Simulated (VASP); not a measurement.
# EuAsO3 (Pm-3m) in VASP: further runs

Runs on EuAsO3. Level: r2SCAN+U. Tasks: single point.

Program: VASP 6.6.1. These are calculated values, not measurements. Logs are shortened: lines on timing, memory, paths and dates and some standing lists are left out, and cuts for length are marked.

## 1. The cell of the first run

The structure is cubic, space group Pm-3m (No. 221). The conventional cell has a = 3.998 Å, b = 3.998 Å, c = 3.998 Å, α = 90.00°, β = 90.00°, γ = 90.00°. Within 3.7 Å of Eu (site symmetry m-3m) lie 12 O at 2.83 Å and 8 As at 3.46 Å. Within 2.6 Å of As (site symmetry m-3m) lie 6 O at 2.00 Å. O (site symmetry 4/mmm) has 2 As at 2.00 Å within 2.6 Å.

## 2. Single point, r2SCAN+U, collinear spin, ferromagnetic start

Input file POSCAR:

```
EuAsO3
1.0
    3.9984520000      0.0000000000      0.0000000000
    0.0000000000      3.9984520000      0.0000000000
    0.0000000000      0.0000000000      3.9984520000
Eu As O
1 1 3
Direct
    0.0000000000      0.0000000000      0.0000000000
    0.5000000000      0.5000000000      0.5000000000
    0.5000000000      0.5000000000      0.0000000000
    0.0000000000      0.5000000000      0.5000000000
    0.5000000000      0.0000000000      0.5000000000
```

Input file INCAR.step1:

```
SYSTEM = EuAsO3
  PREC = Accurate
  ENCUT = 800
  ISMEAR = -1
  SIGMA = 0.05
  LREAL = .False.
  LASPH = .True.
  NELM = 200
  ISPIN = 2
  MAGMOM = 4.9 0 0 0 0
  LMAXMIX = 6
  LDAU = .True.
  LDAUTYPE = 2
  LDAUL = 3 -1 -1
  LDAUU = 1.5 0 0
  LDAUJ = 0 0 0
  NBANDS = 32
  GGA = PE
  ALGO = Normal
  EDIFF = 1E-5
  LWAVE = .True.
  LCHARG = .False.
  GGA_COMPAT = .False.
```

Input file INCAR.step2:

```
SYSTEM = EuAsO3
  PREC = Accurate
  ENCUT = 800
  EDIFF = 1E-6
  ISMEAR = -1
  SIGMA = 0.05
  LREAL = .False.
  LASPH = .True.
  NELM = 200
  ALGO = Normal
  ISIF = 2
  LWAVE = .False.
  LCHARG = .False.
  ISPIN = 2
  MAGMOM = 4.9 0 0 0 0
  LORBIT = 11
  LMAXMIX = 6
  LDAU = .True.
  LDAUTYPE = 2
  LDAUL = 3 -1 -1
  LDAUU = 1.5 0 0
  LDAUJ = 0 0 0
  LDAUPRINT = 1
  METAGGA = R2SCAN
  LMIXTAU = .True.
  NBANDS = 32
  ISTART = 1
  GGA_COMPAT = .False.
```

Input file KPOINTS:

```
Automatic mesh
0
Gamma
  6 6 6
  0 0 0
```

Potentials or basis: VASP PAW PBE potentials, release 64 (Eu, As, O).

Command:

```bash
$ cat potpaw_PBE.64/Eu/POTCAR potpaw_PBE.64/As/POTCAR potpaw_PBE.64/O/POTCAR > POTCAR
$ cp INCAR.step1 INCAR
$ mpirun -np 1 vasp_std > vasp.out
$ cp INCAR.step2 INCAR
$ mpirun -np 1 vasp_std > vasp.out
```

OUTCAR:

```text
SYSTEM = EuAsO3
   PREC = Accurate
   ENCUT = 800
   EDIFF = 1E-6
   ISMEAR = -1
   LREAL = .False.
   LASPH = .True.
   NELM = 200
   ISIF = 2
   ISPIN = 2
   LORBIT = 11
   METAGGA = R2SCAN
   ISTART = 1

 ion  position               nearest neighbor table
   1  0.000  0.000  0.000-
   2  0.500  0.500  0.500-   3 2.00   4 2.00   5 2.00   3 2.00   5 2.00   4 2.00
   3  0.500  0.500  0.000-   2 2.00   2 2.00
   4  0.000  0.500  0.500-   2 2.00   2 2.00
   5  0.500  0.000  0.500-   2 2.00   2 2.00

  LATTYP: Found a simple cubic cell.
 ALAT       =     3.9984520000

  Lattice vectors:

 A1 = (   3.9984520000,   0.0000000000,   0.0000000000)
 A2 = (   0.0000000000,   3.9984520000,   0.0000000000)
 A3 = (   0.0000000000,   0.0000000000,   3.9984520000)

Analysis of symmetry for initial positions (statically):
=====================================================================
 Subroutine PRICEL returns:
 Original cell was already a primitive cell.

 Routine SETGRP: Setting up the symmetry group for a
 simple cubic supercell.

 Subroutine GETGRP returns: Found 48 space group operations
 (whereof 48 operations were pure point group operations)
 out of a pool of 48 trial point group operations.

The static configuration has the point symmetry O_h .

Analysis of symmetry for dynamics (positions and initial velocities):
=====================================================================
 Subroutine PRICEL returns:
 Original cell was already a primitive cell.

 Routine SETGRP: Setting up the symmetry group for a
 simple cubic supercell.

 Subroutine GETGRP returns: Found 48 space group operations
 (whereof 48 operations were pure point group operations)
 out of a pool of 48 trial point group operations.

The dynamic configuration has the point symmetry O_h .

Analysis of structural, dynamic, and magnetic symmetry:
=====================================================================
 Subroutine PRICEL returns:
 Original cell was already a primitive cell.

 Routine SETGRP: Setting up the symmetry group for a
 simple cubic supercell.

 Subroutine GETGRP returns: Found 48 space group operations
 (whereof 48 operations were pure point group operations)
 out of a pool of 48 trial point group operations.

The overall configuration has the point symmetry O_h .

 Subroutine INISYM returns: Found 48 space group operations
 (whereof 48 operations are pure point group operations),
 and found     1 'primitive' translations

----------------------------------------------------------------------------------------

                                     Primitive cell

  volume of cell :      63.9257

  direct lattice vectors                    reciprocal lattice vectors
     3.998452000  0.000000000  0.000000000     0.250096787  0.000000000  0.000000000
     0.000000000  3.998452000  0.000000000     0.000000000  0.250096787  0.000000000
     0.000000000  0.000000000  3.998452000     0.000000000  0.000000000  0.250096787

  length of vectors
[... 142 lines left out ...]
 -0.0000  0.0008 -0.0000 -0.0000  0.0000 -0.0000 -0.0000
 -0.0014 -0.0000  0.0028  0.0000  0.0000 -0.0000 -0.0000
 -0.0000 -0.0000  0.0000  0.0010  0.0000  0.0000  0.0000
 -0.0000  0.0000  0.0000  0.0000  0.0028  0.0000  0.0014
 -0.0000 -0.0000 -0.0000  0.0000  0.0000  0.0040  0.0000
 -0.0000 -0.0000 -0.0000  0.0000  0.0014  0.0000  0.0021

 occupancies and eigenvectors

  o =  0.0008  v =  0.0000  0.0000  0.0000  0.0000  0.0000  0.0000  0.0000  0.0000  1.0000  0.0000  0.0000 -0.0000  0.0000 -0.0000      0.0000  0.0000  0.0000  0.0000  0.0000  0.0000  0.0000  0.0000  0.0000  0.0000  0.0000  0.0000  0.0000  0.0000
  o =  0.0010  v =  0.0000  0.0000  0.0000  0.0000  0.0000  0.0000  0.0000  0.7906 -0.0000  0.6124  0.0001 -0.0015  0.0000  0.0019      0.0000  0.0000  0.0000  0.0000  0.0000  0.0000  0.0000  0.0000  0.0000  0.0000  0.0000  0.0000  0.0000  0.0000
  o =  0.0010  v =  0.0000  0.0000  0.0000  0.0000  0.0000  0.0000  0.0000 -0.0019  0.0000 -0.0015 -0.0003 -0.6124  0.0000  0.7906      0.0000  0.0000  0.0000  0.0000  0.0000  0.0000  0.0000  0.0000  0.0000  0.0000  0.0000  0.0000  0.0000  0.0000
  o =  0.0010  v =  0.0000  0.0000  0.0000  0.0000  0.0000  0.0000  0.0000 -0.0000 -0.0000 -0.0000  1.0000 -0.0002 -0.0000  0.0002      0.0000  0.0000  0.0000  0.0000  0.0000  0.0000  0.0000  0.0000  0.0000  0.0000  0.0000  0.0000  0.0000  0.0000
  o =  0.0040  v =  0.0000  0.0000  0.0000  0.0000  0.0000  0.0000  0.0000  0.0000  0.0000  0.0000 -0.0000  0.0001 -1.0000  0.0000      0.0000  0.0000  0.0000  0.0000  0.0000  0.0000  0.0000  0.0000  0.0000  0.0000  0.0000  0.0000  0.0000  0.0000
  o =  0.0040  v =  0.0000  0.0000  0.0000  0.0000  0.0000  0.0000  0.0000  0.6124  0.0000 -0.7906 -0.0000 -0.0000 -0.0000  0.0000      0.0000  0.0000  0.0000  0.0000  0.0000  0.0000  0.0000  0.0000  0.0000  0.0000  0.0000  0.0000  0.0000  0.0000
  o =  0.0040  v =  0.0000  0.0000  0.0000  0.0000  0.0000  0.0000  0.0000  0.0000  0.0000 -0.0000 -0.0000  0.7906  0.0001  0.6124      0.0000  0.0000  0.0000  0.0000  0.0000  0.0000  0.0000  0.0000  0.0000  0.0000  0.0000  0.0000  0.0000  0.0000
  o =  0.9202  v = -0.6124 -0.0000  0.7906 -0.0000 -0.0001 -0.0008 -0.0001  0.0000  0.0000  0.0000  0.0000  0.0000  0.0000  0.0000      0.0000  0.0000  0.0000  0.0000  0.0000  0.0000  0.0000  0.0000  0.0000  0.0000  0.0000  0.0000  0.0000  0.0000
  o =  0.9202  v =  0.0002  0.0000 -0.0003 -0.0000 -0.7620 -0.2665 -0.5902  0.0000  0.0000  0.0000  0.0000  0.0000  0.0000  0.0000      0.0000  0.0000  0.0000  0.0000  0.0000  0.0000  0.0000  0.0000  0.0000  0.0000  0.0000  0.0000  0.0000  0.0000
  o =  0.9202  v = -0.0005 -0.0000  0.0006 -0.0000 -0.2107  0.9638 -0.1632  0.0000  0.0000  0.0000  0.0000  0.0000  0.0000  0.0000      0.0000  0.0000  0.0000  0.0000  0.0000  0.0000  0.0000  0.0000  0.0000  0.0000  0.0000  0.0000  0.0000  0.0000
  o =  0.9720  v = -0.0000  1.0000 -0.0000 -0.0000  0.0000  0.0000  0.0000  0.0000  0.0000  0.0000  0.0000  0.0000  0.0000  0.0000      0.0000  0.0000  0.0000  0.0000  0.0000  0.0000  0.0000  0.0000  0.0000  0.0000  0.0000  0.0000  0.0000  0.0000
  o =  0.9808  v =  0.0001  0.0000  0.0001  0.9993  0.0234  0.0000 -0.0302  0.0000  0.0000  0.0000  0.0000  0.0000  0.0000  0.0000      0.0000  0.0000  0.0000  0.0000  0.0000  0.0000  0.0000  0.0000  0.0000  0.0000  0.0000  0.0000  0.0000  0.0000
  o =  0.9808  v =  0.7906  0.0000  0.6124 -0.0002  0.0002  0.0000 -0.0002  0.0000  0.0000  0.0000  0.0000  0.0000  0.0000  0.0000      0.0000  0.0000  0.0000  0.0000  0.0000  0.0000  0.0000  0.0000  0.0000  0.0000  0.0000  0.0000  0.0000  0.0000
  o =  0.9808  v =  0.0003 -0.0000  0.0002  0.0383 -0.6119  0.0000  0.7900  0.0000  0.0000  0.0000  0.0000  0.0000  0.0000  0.0000      0.0000  0.0000  0.0000  0.0000  0.0000  0.0000  0.0000  0.0000  0.0000  0.0000  0.0000  0.0000  0.0000  0.0000

 number of electron      40.0000002 magnetization       6.7734063

 Free energy of the ion-electron system (eV)
  ---------------------------------------------------
  ext. energy  EPLUGINS =         0.00000000
  ---------------------------------------------------
  free energy    TOTEN  =       -82.18866430 eV

  energy without entropy =      -82.14875316  energy(sigma->0) =      -82.16870873

 E-fermi :   5.2140     XC(G=0): -11.8030

 val. band max:        5.1803106065   @ k =   0.0000   0.0000   0.0000
 cond. band min:       5.2953567866   @ k =   0.5000   0.1667   0.1667
 fundamental gap:      0.1150461801
 Fermi energy:         5.2139701888

 spin component 1

 k-point     1 :       0.0000    0.0000    0.0000
  band No.  band energies     occupation
      1     -37.1448      1.00000
      2     -16.8664      1.00000
      3     -15.2415      1.00000
      4     -15.2415      1.00000
      5     -15.2415      1.00000
      6     -14.1563      1.00000
[... 689 lines left out ...]
     31      11.4075      0.00000
     32      11.4075      0.00000
 Fermi energy:         5.2139701888

 spin component 2

 k-point     1 :       0.0000    0.0000    0.0000
  band No.  band energies     occupation
      1     -33.5105      1.00000
      2     -16.8739      1.00000
      3     -14.2008      1.00000
      4     -14.2008      1.00000
      5     -12.7353      1.00000
      6     -12.7353      1.00000
[... 689 lines left out ...]
     31      12.8270      0.00000
     32      12.8270      0.00000

------------------------ aborting loop because EDIFF is reached ----------------------------------------

  FORCE on cell =-STRESS in cart. coord.  units (eV):
  Direction    XX          YY          ZZ          XY          YZ          ZX
  --------------------------------------------------------------------------------------
  -------------------------------------------------------------------------------------
  Total       -2.0180619     -2.0180619     -2.0180619      0.0000000      0.0000000     -0.0000000
  in kB      -50.5789039    -50.5789039    -50.5789039      0.0000000      0.0000000     -0.0000000
  external PRESSURE =     -50.5789039 kB  Pullay stress =       0.0000000 kB

 VOLUME and BASIS-vectors are now :
 -----------------------------------------------------------------------------
  energy-cutoff  :      800.00
  volume of cell :       63.93
      direct lattice vectors                 reciprocal lattice vectors
     3.998452000  0.000000000  0.000000000     0.250096787  0.000000000  0.000000000
     0.000000000  3.998452000  0.000000000     0.000000000  0.250096787  0.000000000
     0.000000000  0.000000000  3.998452000     0.000000000  0.000000000  0.250096787

 POSITION                                       TOTAL-FORCE (eV/Angst)
 -----------------------------------------------------------------------------------
      0.00000      0.00000      0.00000         0.000000      0.000000      0.000000
      1.99923      1.99923      1.99923         0.000000      0.000000      0.000000
      1.99923      1.99923      0.00000         0.000000      0.000000      0.000000
      0.00000      1.99923      1.99923         0.000000      0.000000      0.000000
      1.99923      0.00000      1.99923         0.000000      0.000000      0.000000
 -----------------------------------------------------------------------------------
    total drift:                               -0.000000     -0.000000     -0.000000

  FREE ENERGIE OF THE ION-ELECTRON SYSTEM (eV)
  ---------------------------------------------------
  free  energy   TOTEN  =       -82.1886643005 eV

  energy  without entropy=      -82.1487531611  energy(sigma->0) =      -82.16870873

 total charge

# of ion       s       p       d       f       tot
--------------------------------------------------
    1        2.023   5.807   0.198   6.684  14.712
    2        1.328   1.014   0.215   0.000   2.557
    3        1.576   3.442   0.000   0.000   5.018
    4        1.576   3.442   0.000   0.000   5.018
    5        1.576   3.442   0.000   0.000   5.018
--------------------------------------------------
tot          8.080  17.146   0.414   6.684  32.323

 magnetization (x)

# of ion       s       p       d       f       tot
--------------------------------------------------
    1       -0.029  -0.198   0.030   6.654   6.456
    2       -0.000   0.002   0.000   0.000   0.002
    3       -0.000  -0.022   0.000   0.000  -0.022
    4       -0.000  -0.022   0.000   0.000  -0.022
    5       -0.000  -0.022   0.000   0.000  -0.022
--------------------------------------------------
tot         -0.030  -0.262   0.031   6.654   6.392
```

Wall time 7.5 min (1 thread of AMD EPYC 9R45 (Zen 5), shared host); peak memory 0.38 GiB.

What came out:

* Free energy: -82.1887 eV
* Pressure: -5.1 GPa
* Net moment: 6.77 μB per cell
* Site moments: Eu +6.46; As +0.00; O -0.02 μB
* Valence electrons inside the program's atomic spheres: Eu 14.71; As 2.56; O 5.02

Eigenvalues of the final occupation matrices:
```
    site  spin  trace                         eigenvalues
site 1 f     1   6.67  0.92 0.92 0.92 0.97 0.98 0.98 0.98
site 1 f     2   0.02  0.00 0.00 0.00 0.00 0.00 0.00 0.00
```

Caveat: the cell stands under tension; the PAW data sets were made with another functional, which shifts forces and pressure a little; spin-orbit coupling is left out, which moves the levels of the heavy elements; a cell with one magnetic atom can't hold antiferromagnetic order, which such compounds often take.

## 3. Single point, r2SCAN+U, collinear spin, ferromagnetic start

POSCAR is that of step 2.

Input file INCAR.step1:

```
  PREC = Accurate
  ENCUT = 800
  ISMEAR = -1
  SIGMA = 0.05
  LREAL = F
  LASPH = T
  NELM = 200
  ISPIN = 2
  MAGMOM = 4.9 0 0 0 0
  LMAXMIX = 6
  LDAU = T
  LDAUTYPE = 2
  LDAUL = 3 -1 -1
  LDAUU = 6 0 0
  LDAUJ = 0 0 0
  NBANDS = 32
  GGA = PE
  ALGO = Normal
  EDIFF = 1E-5
  LWAVE = T
  LCHARG = F
  GGA_COMPAT = F
```

Input file INCAR.step2:

```
  PREC = Accurate
  ENCUT = 800
  EDIFF = 1E-6
  ISMEAR = -1
  SIGMA = 0.05
  LREAL = F
  LASPH = T
  NELM = 200
  ALGO = Normal
  ISIF = 2
  LWAVE = F
  LCHARG = F
  ISPIN = 2
  MAGMOM = 4.9 0 0 0 0
  LORBIT = 11
  LMAXMIX = 6
  LDAU = T
  LDAUTYPE = 2
  LDAUL = 3 -1 -1
  LDAUU = 6 0 0
  LDAUJ = 0 0 0
  LDAUPRINT = 1
  METAGGA = R2SCAN
  LMIXTAU = T
  NBANDS = 32
  ISTART = 1
  GGA_COMPAT = F
```

Input file KPOINTS:

```
regular mesh
0
Gamma
  6 6 6
```

Potentials or basis: VASP PAW PBE potentials, release 64 (Eu, As, O).

Command:

```bash
$ cat potpaw_PBE.64/Eu/POTCAR potpaw_PBE.64/As/POTCAR potpaw_PBE.64/O/POTCAR > POTCAR
$ cp INCAR.step1 INCAR
$ mpirun -np 1 vasp_std > vasp.out
$ cp INCAR.step2 INCAR
$ mpirun -np 1 vasp_std > vasp.out
```

It took 8.9 min on 1 thread of Intel Xeon Platinum 8488C (Sapphire Rapids), shared host; peak memory 0.41 GiB.

The run converged. Its results:

```yaml
Free_energy: -81.6510 eV
Pressure: -6.9 GPa
Net_moment: 6.89 μB per cell
Site_moments: Eu +6.62; As -0.02; O -0.03 μB
Valence_electrons_inside_the_program's_atomic_spheres: Eu 14.87; As 2.52; O 5.01
```

Levels at points of the mesh, in eV from the Fermi level:
Spin up:
```csv
k point,band 19,band 20,band 21,band 22,band 23,band 24,band 25,band 26,band 27,band 28
"(0.00, 0.00, 0.00)",-0.45,-0.45,-0.39,-0.39,-0.39,-0.22,3.27,3.27,4.38,5.17
"(0.50, 0.00, 0.00)",-0.56,-0.56,-0.43,-0.43,-0.24,-0.08,5.01,5.06,5.14,5.75
"(0.50, 0.50, 0.00)",-0.59,-0.56,-0.56,-0.50,-0.21,2.17,3.98,3.98,5.53,5.79
"(0.50, 0.50, 0.50)",-0.56,-0.40,-0.40,-0.40,-0.21,2.32,2.32,2.32,4.34,6.27
```
Spin down:
| k point | band 14 | band 15 | band 16 | band 17 | band 18 | band 19 |
| --- | --- | --- | --- | --- | --- | --- |
| (0.00, 0.00, 0.00) | -3.16 | -2.76 | -2.76 | -2.76 | 4.09 | 4.09 |
| (0.50, 0.00, 0.00) | -3.55 | -3.26 | -3.26 | -0.18 | 4.96 | 5.89 |
| (0.50, 0.50, 0.00) | -3.76 | -3.76 | -2.15 | 2.11 | 3.90 | 3.90 |
| (0.50, 0.50, 0.50) | -2.07 | -2.07 | -2.07 | 2.42 | 2.42 | 2.42 |

Eigenvalues of the final occupation matrices:
```tsv
site	spin	trace	eigenvalues
site 1 f	1	6.84	0.93 0.98 0.98 0.98 0.99 0.99 0.99
site 1 f	2	0.01	0.00 0.00 0.00 0.00 0.00 0.00 0.00
```

Caveat: the cell stands under tension; the PAW data sets were made with another functional, which shifts forces and pressure a little; spin-orbit coupling is left out, which moves the levels of the heavy elements; a cell with one magnetic atom can't hold antiferromagnetic order, which such compounds often take. The state reached can hang on the start; a lower one may exist.
